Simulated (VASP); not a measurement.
ZrSeS, 3 atoms in the cell. It takes space group P3m1 (No. 156, trigonal). The conventional cell has a = 3.750 Å, b = 3.750 Å, c = 6.235 Å, α = 90.00°, β = 90.00°, γ = 120.00°. Around Zr (site symmetry 3m) lie 3 S at 2.57 Å and 3 Se at 2.70 Å. Se (site symmetry 3m) is surrounded by 3 Zr at 2.70 Å. S (site symmetry 3m) has 3 Zr at 2.57 Å as nearest neighbours. The cell comes from a database or a generator and needn't be the stable form of this composition.

| Property | Result |
| --- | --- |
| Program | VASP 6.6.1 |
| Task | single point |
| Functional | r2SCAN |
| Potentials or basis | VASP PAW PBE potentials, release 64 (Zr_sv, Se, S) |
| Cutoff | 520 eV |
| k mesh | 2 × 2 × 1 |
| Occupations | gaussian, width 0.01 eV |
| Spin | no spin polarisation |
| Dipole correction | no |
| Further INCAR settings | ALGO = Normal; EDIFF = 1e-07; NBANDS = 19 |

Potentials or basis: VASP PAW PBE potentials, release 64 (Zr_sv, Se, S).

Command:

```sh
$ cat potpaw_PBE.64/Zr_sv/POTCAR potpaw_PBE.64/Se/POTCAR potpaw_PBE.64/S/POTCAR > POTCAR
$ cp INCAR.step1 INCAR
$ mpirun -np 1 vasp_std > vasp.out
$ cp INCAR.step2 INCAR
$ mpirun -np 1 vasp_std > vasp.out
```

Hardware: 1 thread of Intel(R) Xeon(R) Platinum 8488C (Sapphire Rapids), on a shared host.

Task: How long does it take, and how much memory?

Result: It took 40 s on 1 thread of Intel(R) Xeon(R) Platinum 8488C (Sapphire Rapids) (shared host), peak memory 0.2 GiB. Counts: scf iterations 17, k points 2.
